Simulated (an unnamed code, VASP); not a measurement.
# Cross-check of Si2Ni between VASP and the unnamed code, part 2 of 2

Wanted: the spread between two codes on one cell, functional and k mesh.  The cell comes out of the VASP series on this material, whose earlier steps may have relaxed, scaled or displaced it; both programs get it as it stands.

VASP 6.6.1 and the unnamed code.

So far: Set-up; VASP: relaxation of cell and atoms, LDA.

## 3. The unnamed code: relaxation of cell and atoms, LDA

Level of this step: the unnamed code beside VASP: Kohn-Sham DFT, plane waves, LDA (unnamed code).

The unnamed code runs on its default PAW (the set named soft_2) files.

The same cell, functional (in two slightly different forms), mesh and smearing now go to the unnamed code, which takes its cutoff from its data sets.

Contents of input.yaml:

```yaml
crystal:
  lattice:
    - [0.0, 2.6781395912, 2.6781395912]
    - [2.6781395912, 0.0, 2.6781395912]
    - [5.3499985447, 5.3499985447, 0.0062806377]
  atoms:
    - { symbol: Ni, position: [0.0, 0.0, 0.0], spin: 1.0 }
    - { symbol: Ni, position: [0.0, 0.0, 0.5], spin: -1.0 }
    - { symbol: Si, position: [0.7499323164, 0.7499323164, 0.3751015254] }
    - { symbol: Si, position: [0.7499323164, 0.7499323164, 0.8751015254] }
    - { symbol: Si, position: [0.2500676836, 0.2500676836, 0.1248984746] }
    - { symbol: Si, position: [0.2500676836, 0.2500676836, 0.6248984746] }
hamiltonian:
  xc: lda
  pseudopotentials: { kind: paw }
magnetization:
  spin_polarized: true
kpoints:
  mp_grid: { grid: [10, 10, 10] }
scf:
  occupations: { method: gaussian, width: 0.05 }
relax:
  f_tol: 0.01
  max_steps: 60
  cell: { stress_tol: 0.05 }
output:
  forces: true
  stress: true
```

Run with:

```sh
$ dft run input.yaml --threads 4 --pin off --max-ram 9216MiB --backend cpu --events-out ev --progress --plain --runs-dir out
```

Numbers of over 12 decimals in the logs are rounded to 6 here.

The program printed:

```text
Engine: dft, aarch64-unknown-linux-gnu
Pseudopotentials: kind: paw
Pseudopotential: Ni, paw, valence charge 18, recommended cutoff 420 eV (normal), Ni.paw
Pseudopotential: Si, paw, valence charge 4, recommended cutoff 420 eV (normal), Si.paw
Functional definition: SPW92
  exchange = slater_x
  correlation = pw_c
Crystal: 6 atoms, lattice volume = 76.700 Å³
Basis set: ecut = 420 eV, 1491 PW (Γ)
Bands: 33, of which v1, the nominal top of the filled ones, is band 26 counted from 1 (25 counted from 0)
Symmetry: 12 space group operations
Space group: R-3m (ITA 166), of the structure as read, at distance tolerance 4.2e-5 Å
Magnetic group: BNS 166.102 (UNI 1332), of the structure as read, at distance tolerance 4.2e-5 Å
k-points: 116 of 1000
Non-local potential: Ni, projectors of the file, l = 0: 3, l = 1: 2, l = 2: 3, l = 3: 1
Non-local potential: Si, projectors of the file, l = 0: 2, l = 1: 2, l = 2: 2
PAW form: soft (Blöchl's): semilocal exchange-correlation on the pseudo side does not see the compensation charge
PAW frozen core: Ni, regenerated for the run's functional, and the local potential with it (the file was generated under x = pbe(κ = 0.804, μ = 0.219515), c = pbe(β = 0.066725))
PAW frozen core: Si, regenerated for the run's functional, and the local potential with it (the file was generated under x = pbe(κ = 0.804, μ = 0.219515), c = pbe(β = 0.066725))
PAW one-centre angular grid: Ni, 590 points (default); XC on 64 Gauss nodes
PAW one-centre angular grid: Si, 110 points (default); XC on 64 Gauss nodes
Initial density: superposition of atomic densities (chi_scale 0.1, normalization cell)
Starting moments: Σ|m| = 2 μB on 2 of 6 sites
Starting magnetic order: antiferromagnet; a translation exchanges its spin sublattices: spin-degenerate at every k-point
Initial wavefunctions: pseudopotential atomic-orbital guess
Functional: x = slater, c = lda
SCF iter   1: F=—  HF=-13981.254537 eV  |F-HF|=—  |Δ(HF+E_count)|=         —  Δρ=5.66e-2 (↑5.66e-2 ↓5.66e-2)  dr2=3.40e0  dr2_m=9.23e-1  M=0.000 μB ∫|m|=1.156 μB  β_m=0.30  ethr=3.10e-3  ⟨swp⟩=6.2  Hψ=16967  notcnv=0  defer=2
Mixer restart at iter 1: flushing history
preconditioner: auto → Kerker (q_TF=auto, 2.557 Å⁻¹)  [metal: Δε(μ)=0.011 eV  Ē_g=7.947 eV  σ=0.050 eV  W_gap=0.12  n_scr=22 (ndim 8)  ℏωp=25.4 eV  f_vac=0.000  D(μ)=1.60/eV (n_scr^D=2)]
spin=Collinear: Kerker preconditioning applied to the charge; magnetization (m = ρ↑ − ρ↓) channel mixes plain (no charge-response kernel on spin).
SCF iter   2: F=—  HF=-13980.306872 eV  |F-HF|=—  |Δ(HF+E_count)|=   9.48e-1  Δρ=4.32e-2 (↑4.32e-2 ↓4.32e-2)  dr2=2.50e0  dr2_m=8.71e-1  M=0.000 μB ∫|m|=0.862 μB  β_m=0.37  ethr=3.10e-3  ⟨swp⟩=2.0  Hψ=6925  notcnv=0  defer=219
SCF iter   3: F=—  HF=-13982.231612 eV  |F-HF|=—  |Δ(HF+E_count)|=    1.92e0  Δρ=3.47e-2 (↑3.47e-2 ↓3.47e-2)  dr2=1.40e0  dr2_m=6.50e-1  M=0.000 μB ∫|m|=0.680 μB  β_m=0.10  ethr=3.10e-3  ⟨swp⟩=2.1  Hψ=5586  notcnv=0  defer=210
SCF iter   4: F=—  HF=-13983.082231 eV  |F-HF|=—  |Δ(HF+E_count)|=   8.51e-1  Δρ=2.92e-2 (↑2.92e-2 ↓2.92e-2)  dr2=8.05e-1  dr2_m=4.71e-1  M=0.000 μB ∫|m|=0.576 μB  β_m=0.36  ethr=2.69e-3  ⟨swp⟩=2.0  Hψ=5341  notcnv=0  defer=222
SCF iter   5: F=—  HF=-13984.191201 eV  |F-HF|=—  |Δ(HF+E_count)|=    1.11e0  Δρ=1.10e-2 (↑1.10e-2 ↓1.10e-2)  dr2=1.62e-1  dr2_m=1.63e-2  M=0.000 μB ∫|m|=0.085 μB  β_m=0.75  ethr=1.55e-3  ⟨swp⟩=3.0  Hψ=7056  notcnv=0  defer=222
SCF iter   6: F=—  HF=-13984.098844 eV  |F-HF|=—  |Δ(HF+E_count)|=         —  Δρ=1.12e-2 (↑1.12e-2 ↓1.12e-2)  dr2=2.38e-1  dr2_m=8.80e-3  M=0.000 μB ∫|m|=0.015 μB  β_m=0.75  ethr=3.12e-4  ⟨swp⟩=2.6  Hψ=6537  notcnv=0  defer=211
Mixer restart at iter 6: flushing history
SCF iter   7: F=—  HF=-13984.267078 eV  |F-HF|=—  |Δ(HF+E_count)|=   1.68e-1  Δρ=1.44e-2 (↑1.44e-2 ↓1.44e-2)  dr2=3.32e-1  dr2_m=1.06e-3  M=0.000 μB ∫|m|=0.005 μB  β_m=0.43  ethr=3.12e-4  ⟨swp⟩=3.0  Hψ=7934  notcnv=0  defer=211
SCF iter   8: F=—  HF=-13984.155353 eV  |F-HF|=—  |Δ(HF+E_count)|=   1.12e-1  Δρ=1.74e-3 (↑1.74e-3 ↓1.74e-3)  dr2=6.40e-3  dr2_m=1.13e-3  M=0.000 μB ∫|m|=0.005 μB  β_m=0.63  ethr=3.12e-4  ⟨swp⟩=2.8  Hψ=7769  notcnv=0  defer=210
SCF iter   9: F=—  HF=-13984.158465 eV  |F-HF|=—  |Δ(HF+E_count)|=   3.11e-3  Δρ=7.15e-4 (↑7.15e-4 ↓7.15e-4)  dr2=5.41e-4  dr2_m=2.87e-6  M=0.000 μB ∫|m|=0.000 μB  β_m=0.82  ethr=1.23e-5  ⟨swp⟩=2.0  Hψ=6488  notcnv=0  defer=210
SCF iter  10: F=—  HF=-13984.158914 eV  |F-HF|=—  |Δ(HF+E_count)|=   4.49e-4  Δρ=3.57e-4 (↑3.57e-4 ↓3.57e-4)  dr2=2.03e-4  dr2_m=1.08e-6  M=0.000 μB ∫|m|=0.000 μB  β_m=0.91  ethr=1.04e-6  ⟨swp⟩=2.1  Hψ=5556  notcnv=0  defer=210
SCF iter  11: F=—  HF=-13984.158905 eV  |F-HF|=—  |Δ(HF+E_count)|=   9.79e-6  Δρ=2.44e-5 (↑2.44e-5 ↓2.44e-5)  dr2=2.46e-6  dr2_m=5.46e-9  M=0.000 μB ∫|m|=0.000 μB  β_m=0.95  ethr=3.90e-7  ⟨swp⟩=2.1  Hψ=5246  notcnv=0  defer=210
SCF iter  12: F=—  HF=-13984.158904 eV  |F-HF|=—  |Δ(HF+E_count)|=   1.65e-7  Δρ=1.02e-5 (↑1.02e-5 ↓1.02e-5)  dr2=5.48e-7  dr2_m=3.07e-10  M=0.000 μB ∫|m|=0.000 μB  β_m=0.98  ethr=4.73e-9  ⟨swp⟩=2.6  Hψ=6888  notcnv=0  defer=210
SCF iter  13: F=—  HF=-13984.158905 eV  |F-HF|=—  |Δ(HF+E_count)|=   1.09e-8  Δρ=8.16e-6 (↑8.16e-6 ↓8.16e-6)  dr2=1.50e-7  dr2_m=8.59e-11  M=0.000 μB ∫|m|=0.000 μB  β_m=0.99  ethr=1.05e-9  ⟨swp⟩=2.4  Hψ=5410  notcnv=0  defer=210
SCF iter  14: F=-13984.158904 eV  HF=-13984.158904 eV  |F-HF|=5.97e-8  |Δ(HF+E_count)|=   1.68e-8  Δρ=5.36e-6 (↑5.36e-6 ↓5.36e-6)  dr2=6.60e-8  dr2_m=6.35e-12  M=0.000 μB ∫|m|=0.000 μB  ethr=1.92e-10  ⟨swp⟩=2.8  Hψ=12983  notcnv=0
WARN: the starting moments were not kept: the SCF closed with an absolute magnetisation of 1.0e-6 μB, where they sum to 2 μB in size (2 sites). That is at most 0.1 of that sum. Measured as dr2_m measures the in/out step, that magnetisation stands 1.1e-12 eV from none, at or under the dr2_threshold of 1.0e-7 eV: it is no larger than a step whose dr2_m would equal this threshold. The system may hold no moment; this SCF [...]
SCF 1 converged in 14 iterations: F = -13984.158904 eV  dr2 = 6.60e-8
  greatest PAW one-centre occupation: 1.001 electrons in one spin orbital (limit 2), on the Ni atom at site 1 (counted from 0), in its partial waves of l = 1
relax step   1: F+E_penalty+E_count = -13984.15890443 eV  Δ(F+E_penalty+E_count) = +0.000e0 eV  max|allowed force component| = 1.516e-3 eV/Å  Δτ_max = 0.0000 Å  P = -0.169 GPa  Ω = 76.700 Å³  (14 SCF iters, dr2 threshold 1.00e-7 eV, accepted)
[...]
relax step   2: F+E_penalty+E_count = -13984.15896135 eV  Δ(F+E_penalty+E_count) = -5.692e-5 eV  max|allowed force component| = 7.993e-4 eV/Å  Δτ_max = 0.0000 Å  P = -0.078 GPa  Ω = 76.658 Å³  energy of the carried Pulay correction = +2.281e-5 eV  (6 SCF iters, dr2 threshold 8.95e-8 eV, accepted)
[...]
relax step   3: F+E_penalty+E_count = -13984.15899334 eV  Δ(F+E_penalty+E_count) = -3.199e-5 eV  max|allowed force component| = 3.276e-4 eV/Å  Δτ_max = 0.0000 Å  P = +0.001 GPa  Ω = 76.620 Å³  energy of the carried Pulay correction = +4.336e-5 eV  (6 SCF iters, dr2 threshold 2.24e-8 eV, accepted)
[...]
relax step   4: F+E_penalty+E_count = -13984.15894934 eV  Δ(F+E_penalty+E_count) = +4.400e-5 eV  max|allowed force component| = 3.282e-4 eV/Å  Δτ_max = 0.0000 Å  P = +0.001 GPa  Ω = 76.620 Å³  stress off target by 1.09e-2 GPa  SCF on the basis re-selected at this cell (its energy is not comparable with the rows above)  (8 SCF iters)
basis re-selected at this cell: Δ(F+E_penalty+E_count) = +4.400e-5 eV, ΔP = -0.000 GPa vs the last step (what re-selecting the basis moved, of the pressure what is left beyond the Pulay correction that the steps carried, after the strain that the cell walked since its last selection, with what the two solves' SCF thresholds leave and, on support functions, any second-order correction that the steps lacked; it is no m [...]
SCF converged after 8 iterations
Magnetization: 0.0000 μB (26.0000 up, 26.0000 down)
Absolute magnetization: 0.0000 μB (∫|ρ↑−ρ↓|, with the PAW one-centre terms)
Spin contamination: 0.0000 ħ² per cell (⟨S²⟩ above its minimum at these occupations)
Per-site moments (μB) at R_I (Å): [(-2.7371158128335897e-10, 0.955178), (2.737115812833589e-10, 0.955178), (-1.6164200128808939e-10, 0.955178), (1.6164200128808902e-10, 0.955178), (1.616420761073139e-10, 0.955178), (-1.616420761073141e-10, 0.955178)]
Free energy (F): -13984.158949 eV
Harris-Foulkes:  -13984.158949 eV  (|F-HF|=1.09e-11)
Internal energy: -13984.155885 eV  (E = F + TS)
E sigma→0 (E₀):  -13984.157417 eV
Entropy (-TS):   -0.003065 eV (-0.511 meV/atom)
Fermi energy:    13.584533 eV
--- Per-component energies (eV) ---
  E_band       = -674.513527
  E_kinetic    = 747.886279
  E_local      = -9746.222840  (includes V_loc(G=0)·N_el)
  E_nonlocal   = 1370.343700
  E_hartree    = 4212.486386
  E_xc         = -399.208449
  E_vxc        = -421.872117  (∫ρ·V_xc dr)
  E_paw        = -5063.256371  (= ΣΔE_a)
  E_vpaw       = -1049.622823  (= ΣTr[D̂ρ^β])
  E_aug_tail   = 0.000993  (compensation charges beyond the density's cutoff)
  E_ewald      = -5107.391147
  E_core_change = 1.205564  (= ΣΔE_core)
  E_smearing   = -0.003065  (= −TS)
  E_closure    = -0.000000  (closes the sum)
  Σ components = -13984.158949   (vs F -13984.158949, Δ=0.00e0)
--- Forces (eV/Å), atoms counted from 1 ---
  atom   1  Ni    -0.00000000    -0.00000000     0.00000000
  atom   2  Ni    -0.00000000     0.00000000     0.00000000
  atom   3  Si    -0.00032820    -0.00032820     0.00032820
  atom   4  Si    -0.00032820    -0.00032820     0.00032820
  atom   5  Si     0.00032820     0.00032820    -0.00032820
  atom   6  Si     0.00032820     0.00032820    -0.00032820
  max |Σ_I F_I| component: 1.85e-17 eV/Å
--- Stress (GPa, compression-positive) ---
        0.000927       0.004982      -0.004982
        0.004982       0.000927      -0.004982
       -0.004982      -0.004982       0.000927
  P = ⅓ Tr σ = 0.0009 GPa (0.009 kbar)
--- Relaxed structure (3 steps of the walk, 3 accepted, 1 SCFs on fresh bases) ---
  F+E_penalty+E_count = -13984.15894934 eV   max|allowed force component| = 3.282e-4 eV/Å   (the final SCF, on the basis selected at the relaxed cell)
  cell:  # Å, volume = 76.6203 Å³
    - [1.0842021724855044e-19, 2.676906, 2.676906]
    - [2.676906, 0, 2.676906]
    - [5.348757, 5.348757, 0.00505429]
  atoms:
    - { symbol: Ni, position: [0, 0, 0] }
    - { symbol: Ni, position: [0, 0, 0.5] }
    - { symbol: Si, position: [0.749936, 0.749936, 0.375097] }
    - { symbol: Si, position: [0.749936, 0.749936, 0.875097] }
    - { symbol: Si, position: [0.250064, 0.250064, 0.124903] }
    - { symbol: Si, position: [0.250064, 0.250064, 0.624903] }
```

Elapsed: 30 s, on 4 threads of Arm Neoverse V1, shared host; peak memory 0.68 GiB; 1.9 min of CPU time.

## 4. Side by side

Known differences besides the PAW data sets themselves: the two LDA forms differ slightly; both relaxations stop at a tolerance, which leaves soft axes loose, and VASP keeps its plane-wave basis; the data sets hold 52 valence electrons in the unnamed code (default PAW (the set named soft_2) files) and 36 in VASP; the cutoff is 420 eV in the unnamed code and 450 eV in VASP; the unnamed code makes its cores anew for this functional, VASP keeps those of its LDA data sets; the unnamed code adds a Pulay correction to the stress that steers its cell, VASP none. Total energies have different zeros and are not compared.

Compared:

```csv
quantity,unnamed code,VASP,difference
volume (Å³),76.62,76.70,-0.10 %
"edge a after relaxation, in the typed setting (Å)",3.786,3.788,-0.05 %
"edge c after relaxation, in the typed setting (Å)",7.564,7.566,-0.02 %
```

The walks stopped with 0.00 GPa left in the unnamed code and 0.00 GPa in VASP; each walk ends within a tolerance, so the volume difference is uncertain by about these residues over the bulk modulus, most in soft cells.

## 5. VASP: relaxation of cell and atoms, PBEsol with D4

The relaxed volume is the usual yardstick between codes: its relative difference is about their pressure difference at one cell divided by the bulk modulus. The cell compared in this pair holds 76.96 Å³, against 76.70 Å³ for the pair before.

Contents of INCAR:

```
SYSTEM = Si2Ni
PREC = Accurate
ENCUT = 450
EDIFF = 1E-06
NELM = 100
ISMEAR = 0
SIGMA = 0.05
LREAL = .FALSE.
ALGO = Normal
GGA = PS
IVDW = 13
NBANDS = 27
ISPIN = 2
MAGMOM = 1 -1 0 0 0 0
LASPH = .TRUE.
LMAXMIX = 4
LORBIT = 11
LWAVE = .FALSE.
LCHARG = .FALSE.
KPAR = 8
IBRION = 2
NSW = 50
ISIF = 3
EDIFFG = -0.006
```

Contents of POSCAR:

```
Si2Ni
1.0
    0.0000000000      2.6803040458      2.6803040458
    2.6803040458      0.0000000000      2.6803040458
    5.3576194563      5.3576194563      0.0029886353
Ni Si
2 4
Direct
    0.0000000000      0.0000000000      0.0000000000
    0.0000000000      0.0000000000      0.5000000000
    0.7499782189      0.7499782189      0.3750326716
    0.7499782189      0.7499782189      0.8750326716
    0.2500217811      0.2500217811      0.1249673284
    0.2500217811      0.2500217811      0.6249673284
```

Contents of KPOINTS:

```
Automatic mesh
0
Gamma
10 10 10
0 0 0
```

PAW data sets: Ni and Si (PBE family, release 64).

Run with:

```sh
$ mpirun -np 8 vasp_std
```

The program printed:

```text
[banner, memory and clock lines left out]
running    8 mpi-ranks, on    1 nodes
[...]
[... a notice as in an earlier step ...]

|                                                                             |
|               ----> ADVICE to this user running VASP <----                  |
|                                                                             |
|     You enforced a specific xc type in the INCAR file but a different       |
|     [... a line on the potential file left out ...]
|     I HOPE YOU KNOW WHAT YOU ARE DOING!                                     |
|                                                                             |

 LDA part: xc-table for (Slater+PW92), standard interpolation
 POSCAR, INCAR and KPOINTS ok, starting setup
[...]
entering main loop
       N       E                     dE             d eps       ncg     rms          rms(c)
DAV:   1     0.185787464570E+03    0.18579E+03   -0.13826E+04 12544   0.125E+03
DAV:   2    -0.278910603499E+02   -0.21368E+03   -0.20197E+03 12645   0.281E+02
DAV:   3    -0.419372312720E+02   -0.14046E+02   -0.13588E+02 15540   0.822E+01
DAV:   4    -0.423417765394E+02   -0.40455E+00   -0.40206E+00 15556   0.132E+01
[...]
DAV:  14    -0.379503671191E+02    0.14095E-04   -0.30861E-05 17787   0.952E-02    0.331E-02
DAV:  15    -0.379503640923E+02    0.30268E-05   -0.14954E-05 19378   0.513E-02    0.812E-03
DAV:  16    -0.379503638249E+02    0.26736E-06   -0.11104E-06  8031   0.130E-02
   1 F= -.39553398E+02 E0= -.39551883E+02  d E =-.395534E+02  mag=     0.0000
[...]
reached required accuracy - stopping structural energy minimisation
```

Hardware: 8 MPI ranks of AMD EPYC 9R45 (Zen 5), shared host.

From OUTCAR (step 5):

```text
  Edisp (eV):   -1.60303

  Total      -0.00835    -0.00835    -0.00835     0.00406    -0.00406    -0.00406
  in kB      -0.17378    -0.17378    -0.17378     0.08460    -0.08460    -0.08460
  external pressure =       -0.17 kB  Pullay stress =        0.00 kB

 POSITION                                       TOTAL-FORCE (eV/Angst)
 -----------------------------------------------------------------------------------
      0.00000      0.00000      0.00000         0.000000      0.000000      0.000000
      2.67881      2.67881      0.00149         0.000000      0.000000      0.000000
      4.01945      4.01945      4.02146        -0.001420     -0.001420      0.001420
      6.69826      6.69826      4.02295        -0.001420     -0.001420      0.001420
      1.33966      1.33966      1.34064         0.001420      0.001420     -0.001420
      4.01847      4.01847      1.34214         0.001420      0.001420     -0.001420
 -----------------------------------------------------------------------------------
    total drift:                                0.000000      0.000000      0.000000

  FREE ENERGIE OF THE ION-ELECTRON SYSTEM (eV)
  ---------------------------------------------------
  free  energy   TOTEN  =       -39.5533976567 eV

  energy  without entropy=      -39.5503677272  energy(sigma->0) =      -39.55188269

[... 3 parts as in an earlier step ...]

[... 2 further parts left out ...]
[key lines of the parts left out:]
E-fermi :  10.7975
```

The PAW data sets were made with PBE, which is usual practice but a small mismatch for other functionals. Dispersion corrections of this kind ignore metallic screening and tend to overbind metals.

## 6. The unnamed code: relaxation of cell and atoms, PBEsol with D4

The same cell, functional, mesh and smearing now go to the unnamed code, which takes its cutoff from its data sets.

The cell comes out of the VASP series on this material, whose earlier steps may have relaxed, scaled or displaced it; both programs get it as it stands.

input.yaml, the sections that differ from step 3:

```yaml
crystal:
  lattice:
    - [0.0, 2.6803040458, 2.6803040458]
    - [2.6803040458, 0.0, 2.6803040458]
    - [5.3576194563, 5.3576194563, 0.0029886353]
  atoms:
    - { symbol: Ni, position: [0.0, 0.0, 0.0], spin: 1.0 }
    - { symbol: Ni, position: [0.0, 0.0, 0.5], spin: -1.0 }
    - { symbol: Si, position: [0.7499782189, 0.7499782189, 0.3750326716] }
    - { symbol: Si, position: [0.7499782189, 0.7499782189, 0.8750326716] }
    - { symbol: Si, position: [0.2500217811, 0.2500217811, 0.1249673284] }
    - { symbol: Si, position: [0.2500217811, 0.2500217811, 0.6249673284] }
hamiltonian:
  xc: pbesol
  pseudopotentials: { kind: paw }
  dispersion: d4
# magnetization, kpoints, scf, relax, output: as in step 3
```

Run with:

```sh
$ dft run input.yaml --threads 4 --pin off --max-ram 9216MiB --backend cpu --events-out ev --progress --plain --runs-dir out
```

The program printed:

```text
[...]
Crystal: 6 atoms, lattice volume = 76.957 Å³
Basis set: ecut = 420 eV, 1503 PW (Γ), exchange–correlation on 54×54×108 points (8 copies of the dense FFT grid, shifted against one another)
Bands: 33, of which v1, the nominal top of the filled ones, is band 26 counted from 1 (25 counted from 0)
Symmetry: 12 space group operations
[...]
- [2.677871, 4.336808689942018e-19, 2.677871]
    - [5.360082, 5.360082, -0.00433986]
  atoms:
    - { symbol: Ni, position: [0, 0, 0] }
    - { symbol: Ni, position: [0, 0, 0.5] }
    - { symbol: Si, position: [0.750215, 0.750215, 0.374677] }
    - { symbol: Si, position: [0.750215, 0.750215, 0.874677] }
    - { symbol: Si, position: [0.249785, 0.249785, 0.125323] }
    - { symbol: Si, position: [0.249785, 0.249785, 0.625323] }
[key lines of the parts left out:]
SCF converged after 7 iterations
Magnetization: 0.0000 μB (26.0000 up, 26.0000 down)
Free energy (F): -14100.222603 eV
Fermi energy:    13.708292 eV
P = ⅓ Tr σ = -0.0055 GPa (-0.055 kbar)
```

Elapsed: 31 s, on 4 threads; peak memory 0.7 GiB.

## 7. Side by side

What differs besides the data sets and the points named for the pairs above, as far as they apply: the unnamed code makes its cores anew for this functional, VASP keeps those of its PBE data sets. Total energies have different zeros and are not compared.

Compared:

```csv
quantity,unnamed code,VASP,difference
volume (Å³),76.91,76.96,-0.07 %
"edge a after relaxation, in the typed setting (Å)",3.787,3.791,-0.09 %
"edge c after relaxation, in the typed setting (Å)",7.580,7.577,+0.05 %
```

The walks stopped with -0.01 GPa left in the unnamed code and -0.02 GPa in VASP; each walk ends within a tolerance, so the volume difference is uncertain by about these residues over the bulk modulus, most in soft cells.

## 8. Summary of results

```yaml
difference_in_volume_relaxation_of_cell_and_atoms_lda: -0.10 %
difference_in_edge_a_after_relaxation_in_the_typed_setting_relaxation_of_cell_and_atoms_pbesol_with_d4: -0.090 %
```

In words: The difference in volume is -0.10 % (relaxation of cell and atoms, LDA), within the 1.2 % picked in this series as the mark of a large difference, as far as the stopping tolerances let one tell. How closely two codes agree says nothing of how well the functional describes the real material.

[Lines on the potential files, build, host, timing and source positions are cut from VASP's logs without a mark.]

[Logs are printed without paths, hosts, clocks, repeated set-up lines and the standing remarks that a program may print on its own settings, such as how far it seeks lower states.]

[Hosts, paths, dates, database ids (printed as entryN), source tags and the programs' standing remarks are cut or masked in the printed files.]
